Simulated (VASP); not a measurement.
Here is a VASP 6.6.1 calculation.

The input INCAR:

```
ALGO = Normal ; EDIFF = 1E-7
ENCUT = 520 ; GGA = PE
ISIF = 2 ; ISMEAR = -1
ISPIN = 2 ; LASPH = True
LCHARG = False ; LMAXMIX = 6
LORBIT = 11 ; LREAL = False
LWAVE = False ; MAGMOM = 2 0
NBANDS = 28 ; NELM = 150
PREC = Accurate ; SIGMA = 0.05
```

The input KPOINTS:

```
k-points
0
Gamma
  8 8 8
```

File POSCAR:

```
TmZn
1.0
    3.5140000000      0.0000000000      0.0000000000
    0.0000000000      3.5140000000      0.0000000000
    0.0000000000      0.0000000000      3.5140000000
Tm Zn
1 1
Direct
    0.0000000000      0.0000000000      0.0000000000
    0.5000000000      0.5000000000      0.5000000000
```

Potentials or basis: VASP PAW PBE potentials, release 64 (Tm, Zn).

Run with:

```sh
$ cat potpaw_PBE.64/Tm/POTCAR potpaw_PBE.64/Zn/POTCAR > POTCAR
$ mpirun -np 1 vasp_std > vasp.out
```

(1) What does it give for the site moments?

(2) Estimate the pressure.

(3) Estimate the net moment.

Answers

(1) Tm +1.32; Zn -0.01 μB.

(2) 3.1 GPa.

(3) 1.31 μB per cell.

Caveat: the magnetic or orbital state may not be the lowest.

The PBE single point behind this (2 atoms in its input) took 2.9 min (wall time) on one MPI rank of AMD EPYC 7R13 (Zen 3). The host was shared with other jobs.
